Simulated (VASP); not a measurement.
# ThSO (P4/nmm) in VASP: single point with LDA

Aim: the single point of ThSO with LDA.

Everything below comes from runs of VASP 6.6.1. Logs are shortened: lines on timing, memory, paths and dates and some standing lists are left out, and cuts for length are marked.

## 1. Starting point

Symmetry: P4/nmm, No. 129, tetragonal system. The conventional cell has a = 3.963 Å, b = 3.963 Å, c = 6.746 Å, α = 90.00°, β = 90.00°, γ = 90.00°. Th (site symmetry 4mm) has 4 O at 2.40 Å as nearest neighbours. Around S (site symmetry 4mm) lie 5 Th at 2.99 to 3.02 Å and 4 O at 3.10 Å and 4 S at 3.43 Å. O (site symmetry -4m2) has 4 Th at 2.40 Å as nearest neighbours.

## 2. Single point, LDA

INCAR

```
PREC = Accurate
ENCUT = 520
EDIFF = 1E-7
ISMEAR = 0
SIGMA = 0.01
LREAL = False
LASPH = True
NELM = 100
ALGO = Normal
ISIF = 2
LWAVE = False
LCHARG = False
GGA = CA
NBANDS = 33
LUSENCCL = False
```

KPOINTS

```
regular mesh
0
Gamma
  2 2 2
```

POSCAR

```
ThSO
1.0
    3.9630000000      0.0000000000      0.0000000000
    0.0000000000      3.9630000000      0.0000000000
    0.0000000000      0.0000000000      6.7460000000
Th S O
2 2 2
Direct
    0.0000000000      0.5000000000      0.2000000000
    0.5000000000      0.0000000000      0.8000000000
    0.0000000000      0.5000000000      0.6470000000
    0.5000000000      0.0000000000      0.3530000000
    0.0000000000      0.0000000000      0.0000000000
    0.5000000000      0.5000000000      0.0000000000
```

Potentials or basis: VASP PAW LDA potentials, release 64 (Th, S, O).

The run is started by

```
cat potpaw_LDA.64/Th/POTCAR potpaw_LDA.64/S/POTCAR potpaw_LDA.64/O/POTCAR > POTCAR
mpirun -np 1 vasp_std > vasp.out
```

OUTCAR:

```text
PREC = Accurate
   ENCUT = 520
   EDIFF = 1E-7
   ISMEAR = 0
   LREAL = False
   LASPH = True
   NELM = 100
   ISIF = 2
   GGA = CA

 ion  position               nearest neighbor table
   1  0.000  0.500  0.200-   5 2.40   6 2.40   5 2.40   6 2.40   4 2.99   4 2.99   4 2.99   4 2.99
                             3 3.02
   2  0.500  0.000  0.800-   5 2.40   6 2.40   6 2.40   5 2.40   3 2.99   3 2.99   3 2.99   3 2.99
                             4 3.02
   3  0.000  0.500  0.647-   2 2.99   2 2.99   2 2.99   2 2.99   1 3.02
   4  0.500  0.000  0.353-   1 2.99   1 2.99   1 2.99   1 2.99   2 3.02
   5  0.000  0.000  0.000-   1 2.40   2 2.40   1 2.40   2 2.40
   6  0.500  0.500  0.000-   1 2.40   2 2.40   2 2.40   1 2.40

  LATTYP: Found a simple tetragonal cell.
 ALAT       =     3.9630000000
 C/A-ratio  =     1.7022457734

  Lattice vectors:

 A1 = (   3.9630000000,   0.0000000000,   0.0000000000)
 A2 = (   0.0000000000,   3.9630000000,   0.0000000000)
 A3 = (   0.0000000000,   0.0000000000,   6.7460000000)

Analysis of symmetry for initial positions (statically):
=====================================================================
 Subroutine PRICEL returns:
 Original cell was already a primitive cell.

 Routine SETGRP: Setting up the symmetry group for a
 simple tetragonal supercell.

 Subroutine GETGRP returns: Found 16 space group operations
 (whereof  8 operations were pure point group operations)
 out of a pool of 16 trial point group operations.

The static configuration has the point symmetry D_2d.
 The point group associated with its full space group is D_4h.

Analysis of symmetry for dynamics (positions and initial velocities):
=====================================================================
 Subroutine PRICEL returns:
 Original cell was already a primitive cell.

 Routine SETGRP: Setting up the symmetry group for a
 simple tetragonal supercell.

 Subroutine GETGRP returns: Found 16 space group operations
 (whereof  8 operations were pure point group operations)
 out of a pool of 16 trial point group operations.

The dynamic configuration has the point symmetry D_2d.
 The point group associated with its full space group is D_4h.

 Subroutine INISYM returns: Found 16 space group operations
 (whereof  8 operations are pure point group operations),
 and found     1 'primitive' translations

----------------------------------------------------------------------------------------

                                     Primitive cell

  volume of cell :     105.9484

  direct lattice vectors                    reciprocal lattice vectors
     3.963000000  0.000000000  0.000000000     0.252334090  0.000000000  0.000000000
     0.000000000  3.963000000  0.000000000     0.000000000  0.252334090  0.000000000
     0.000000000  0.000000000  6.746000000     0.000000000  0.000000000  0.148235992

  length of vectors
     3.963000000  3.963000000  6.746000000     0.252334090  0.252334090  0.148235992

  position of ions in fractional coordinates (direct lattice)
     0.000000000  0.500000000  0.200000000
     0.500000000  0.000000000  0.800000000
     0.000000000  0.500000000  0.647000000
     0.500000000  0.000000000  0.353000000
     0.000000000  0.000000000  0.000000000
     0.500000000  0.500000000  0.000000000

  ion indices of the primitive-cell ions
   primitive index   ion index
                 1           1
                 2           2
                 3           3
                 4           4
                 5           5
                 6           6

----------------------------------------------------------------------------------------

 KPOINTS: regular mesh

Automatic generation of k-mesh.
 Grid dimensions read from file:
 generate k-points for:    2    2    2

 Generating k-lattice:

  Cartesian coordinates                     Fractional coordinates (reciprocal lattice)
     0.126167045  0.000000000  0.000000000     0.500000000  0.000000000  0.000000000
     0.000000000  0.126167045  0.000000000     0.000000000  0.500000000  0.000000000
     0.000000000  0.000000000  0.074117996     0.000000000  0.000000000  0.500000000

  Length of vectors
     0.126167045  0.126167045  0.074117996

  Shift w.r.t. Gamma in fractional coordinates (k-lattice)
     0.000000000  0.000000000  0.000000000

 Subroutine IBZKPT returns following result:
 ===========================================

 Found      6 irreducible k-points:

 Following reciprocal coordinates:
            Coordinates               Weight
  0.000000  0.000000  0.000000      1.000000
  0.500000  0.000000  0.000000      2.000000
  0.500000  0.500000  0.000000      1.000000
  0.000000  0.000000  0.500000      1.000000
  0.500000  0.000000  0.500000      2.000000
  0.500000  0.500000  0.500000      1.000000
   k-points           NKPTS =      6   k-points in BZ     NKDIM =      6   number of bands    NBANDS=     33
   number of dos      NEDOS =    301   number of ions     NIONS =      6
   total plane-waves  NPLWV =  45000
   dimension x,y,z NGX =    30 NGY =   30 NGZ =   50
   dimension x,y,z NGXF=    60 NGYF=   60 NGZF=  100
   ions per type =               2   2   2
   NGX,Y,Z   is equivalent  to a cutoff of  12.58, 12.58, 12.32 a.u.
   NGXF,Y,Z  is equivalent  to a cutoff of  25.17, 25.17, 24.64 a.u.
 SYSTEM =  unknown system
   PREC   = accura    normal or accurate (medium, high low for compatibility)
   ISTART =      0    job   : 0-new  1-cont  2-samecut
   ICHARG =      2    charge: 1-file 2-atom 10-const
   ISPIN  =      1    spin polarized calculation?
   LNONCOLLINEAR =      F non collinear calculations
   LSORBIT =      F    spin-orbit coupling
   LASPH  =      T    aspherical Exc in radial PAW
   ENCUT  =  520.0 eV  38.22 Ry    6.18 a.u.   7.37  7.37 12.54*2*pi/ulx,y,z
   NELM   =    100;   NELMIN=  2; NELMDL= -5     # of ELM steps
   EDIFF  = 0.1E-06   stopping-criterion for ELM
   LREAL  =      F    real-space projection
   EDIFFG = 0.1E-05   stopping-criterion for IOM
   NSW    =      0    number of steps for IOM
   IBRION =     -1    ionic relax: 0-MD 1-quasi-New 2-CG
   NFREE  =      0    steps in history (QN), initial steepest desc. (CG)
   ISIF   =      2    stress and relaxation
   ISYM   =      2    0-nonsym 1-usesym 2-fastsym
   POTIM  = 0.5000    time-step for ionic-motion
   TEBEG  =    0.0;   TEEND  =   0.0 temperature during run
   PSTRESS=    0.0 pullay stress
   NELECT =      48.0000    total number of electrons
   NUPDOWN=      -1.0000    fix difference up-down
   EMIN   =  10.00;   EMAX   =-10.00  energy-range for DOS
   EFERMI =   0.00;   METHOD = LEGACY
   ISMEAR =     0;   SIGMA  =   0.01  broadening in eV -4-tet -1-fermi 0-gaus
   EFERMI_NEDOS =   21; number of points for ismear=-14 and -15
   IALGO  =     38    algorithm
   IMIX   =      4    mixing-type and parameters
     AMIX     =   0.40;   BMIX     =  1.00
     AMIX_MAG =   1.60;   BMIX_MAG =  1.00
  volume/ion in A,a.u.               =      17.66       119.16
  Fermi-wavevector in a.u.,A,eV,Ry     =   1.257353  2.376052 21.509934  1.580936
  Thomas-Fermi vector in A             =   2.391016
   LORBIT       =      0    0 simple, 1 ext, 2 COOP (PROOUT), +10 PAW based schemes
   GGA     = CA    functional components
   LHFCALC =     F    Hartree Fock is set to
   AEXX    =    0.0000 exact exchange contribution
   IVDW    =     0    specifies the selected vdW correction
   LEPSILON=     F    determine dielectric tensor
   LRPA    =     F    only Hartree local field effects (RPA)
 non-spin polarized calculation
 Gauss-broadening in eV      SIGMA  =   0.01
  energy-cutoff  :      520.00
  volume of cell :      105.95
 maximum number of plane-waves:      2889
 NGX is ok and might be reduce to    30
   NGX = 15   NGY = 15   NGZ = 25

 number of electron      47.9999991 magnetization

 Free energy of the ion-electron system (eV)
  ---------------------------------------------------
  ext. energy  EPLUGINS =         0.00000000
  ---------------------------------------------------
  free energy    TOTEN  =       -55.78953183 eV

  energy without entropy =      -55.78953183  energy(sigma->0) =      -55.78953183

 E-fermi :   6.6004     XC(G=0): -11.3462

 val. band max:        6.5380724301   @ k =   0.0000   0.0000   0.0000
 cond. band min:       7.3193616551   @ k =   0.0000   0.0000   0.0000
 fundamental gap:      0.7812892250
 Fermi energy:         6.6003517111

 k-point     1 :       0.0000    0.0000    0.0000
  band No.  band energies     occupation
      1     -31.9511      2.00000
      2     -31.8607      2.00000
      3     -13.2495      2.00000
      4     -11.1022      2.00000
      5     -10.1342      2.00000
      6     -10.1342      2.00000
[... 25 lines left out ...]
     32       9.9982      0.00000
     33      10.0828      0.00000

 k-point     2 :       0.5000    0.0000    0.0000
  band No.  band energies     occupation
      1     -31.8747      2.00000
      2     -31.8747      2.00000
      3     -13.0363      2.00000
      4     -13.0363      2.00000
      5     -10.1483      2.00000
      6     -10.1483      2.00000
[... 25 lines left out ...]
     32       9.9907      0.00000
     33      10.1507      0.00000

 k-point     3 :       0.5000    0.5000    0.0000
  band No.  band energies     occupation
      1     -31.8443      2.00000
      2     -31.8443      2.00000
      3     -13.2913      2.00000
      4     -13.2913      2.00000
      5     -10.2982      2.00000
      6     -10.2982      2.00000
[... 25 lines left out ...]
     32       9.8609      0.00000
     33      10.2971      0.00000

 k-point     4 :       0.0000    0.0000    0.5000
  band No.  band energies     occupation
      1     -31.9483      2.00000
      2     -31.8635      2.00000
      3     -13.2222      2.00000
      4     -11.1020      2.00000
      5     -10.1144      2.00000
      6     -10.1144      2.00000
[... 25 lines left out ...]
     32      10.1476      0.00000
     33      10.1997      0.00000

 k-point     5 :       0.5000    0.0000    0.5000
  band No.  band energies     occupation
      1     -31.8747      2.00000
      2     -31.8747      2.00000
      3     -13.0661      2.00000
      4     -13.0661      2.00000
      5      -9.9665      2.00000
      6      -9.9665      2.00000
[... 25 lines left out ...]
     32      10.0141      0.00000
     33      10.2247      0.00000

 k-point     6 :       0.5000    0.5000    0.5000
  band No.  band energies     occupation
      1     -31.8443      2.00000
      2     -31.8443      2.00000
      3     -13.2843      2.00000
      4     -13.2843      2.00000
      5     -10.3363      2.00000
      6     -10.3363      2.00000
[... 25 lines left out ...]
     32       9.9913      0.00000
     33      10.2385      0.00000

------------------------ aborting loop because EDIFF is reached ----------------------------------------

  FORCE on cell =-STRESS in cart. coord.  units (eV):
  Direction    XX          YY          ZZ          XY          YZ          ZX
  --------------------------------------------------------------------------------------
  -------------------------------------------------------------------------------------
  Total       -2.7702987     -2.7702987     -3.4901842      0.0000000      0.0000000      0.0000000
  in kB      -41.8931199    -41.8931199    -52.7793994      0.0000000      0.0000000      0.0000000
  external PRESSURE =     -45.5218797 kB  Pullay stress =       0.0000000 kB

 VOLUME and BASIS-vectors are now :
 -----------------------------------------------------------------------------
  energy-cutoff  :      520.00
  volume of cell :      105.95
      direct lattice vectors                 reciprocal lattice vectors
     3.963000000  0.000000000  0.000000000     0.252334090  0.000000000  0.000000000
     0.000000000  3.963000000  0.000000000     0.000000000  0.252334090  0.000000000
     0.000000000  0.000000000  6.746000000     0.000000000  0.000000000  0.148235992

 POSITION                                       TOTAL-FORCE (eV/Angst)
 -----------------------------------------------------------------------------------
      0.00000      1.98150      1.34920         0.000000     -0.000000     -0.398986
      1.98150      0.00000      5.39680         0.000000      0.000000      0.398986
      0.00000      1.98150      4.36466         0.000000     -0.000000     -0.387759
      1.98150      0.00000      2.38134         0.000000     -0.000000      0.387759
      0.00000      0.00000      0.00000         0.000000      0.000000      0.000000
      1.98150      1.98150      0.00000         0.000000     -0.000000      0.000000
 -----------------------------------------------------------------------------------
    total drift:                                0.000000      0.000000     -0.000000

  FREE ENERGIE OF THE ION-ELECTRON SYSTEM (eV)
  ---------------------------------------------------
  free  energy   TOTEN  =       -55.7895318335 eV

  energy  without entropy=      -55.7895318335  energy(sigma->0) =      -55.78953183
```

Run time: 35 s. Hardware: 1 × NVIDIA H100 80GB with 1 thread of AMD EPYC 7R13 (Zen 3), shared host; peak memory 1.2 GiB.

What came out:

| Item | Value |
| --- | --- |
| Free energy | -55.7895 eV |
| Pressure | -4.6 GPa |
| Largest force | 0.399 eV/Å |
| Band gap on the k mesh | 0.78 eV, direct |

Forces in eV/Å, atoms in the order of the input:
```
Th   0.000  0.000 -0.399
Th   0.000  0.000  0.399
S    0.000  0.000 -0.388
S    0.000  0.000  0.388
O    0.000  0.000  0.000
O    0.000  0.000  0.000
```

Stress tensor (GPa, compression positive):
```
-4.19  0.00  0.00
 0.00 -4.19  0.00
 0.00  0.00 -5.28
```

Levels at points of the mesh, in eV from the valence-band top:
| k point | band 20 | band 21 | band 22 | band 23 | band 24 | band 25 | band 26 | band 27 | band 28 | band 29 |
| --- | --- | --- | --- | --- | --- | --- | --- | --- | --- | --- |
| (0.00, 0.00, 0.00) | -1.94 | -1.94 | -0.17 | -0.17 | 0.00 | 0.78 | 2.19 | 2.83 | 3.04 | 3.04 |
| (0.50, 0.00, 0.00) | -2.24 | -2.16 | -2.16 | -1.48 | -1.48 | 2.75 | 2.75 | 3.30 | 3.30 | 3.38 |
| (0.50, 0.50, 0.00) | -3.06 | -1.96 | -1.96 | -1.27 | -1.27 | 2.69 | 2.69 | 3.26 | 3.26 | 3.32 |
| (0.00, 0.00, 0.50) | -1.29 | -1.28 | -1.28 | -0.77 | -0.77 | 1.47 | 1.52 | 2.88 | 3.09 | 3.12 |
| (0.50, 0.00, 0.50) | -2.29 | -1.95 | -1.95 | -1.22 | -1.22 | 2.73 | 2.73 | 3.23 | 3.23 | 3.42 |
| (0.50, 0.50, 0.50) | -2.83 | -1.20 | -1.20 | -1.13 | -1.13 | 2.88 | 2.88 | 2.93 | 2.93 | 3.12 |

Caveat: the k mesh is coarse (spacing up to 0.79 Å⁻¹), so the values aren't converged; spin-orbit coupling is left out, which moves the levels of the heavy elements.
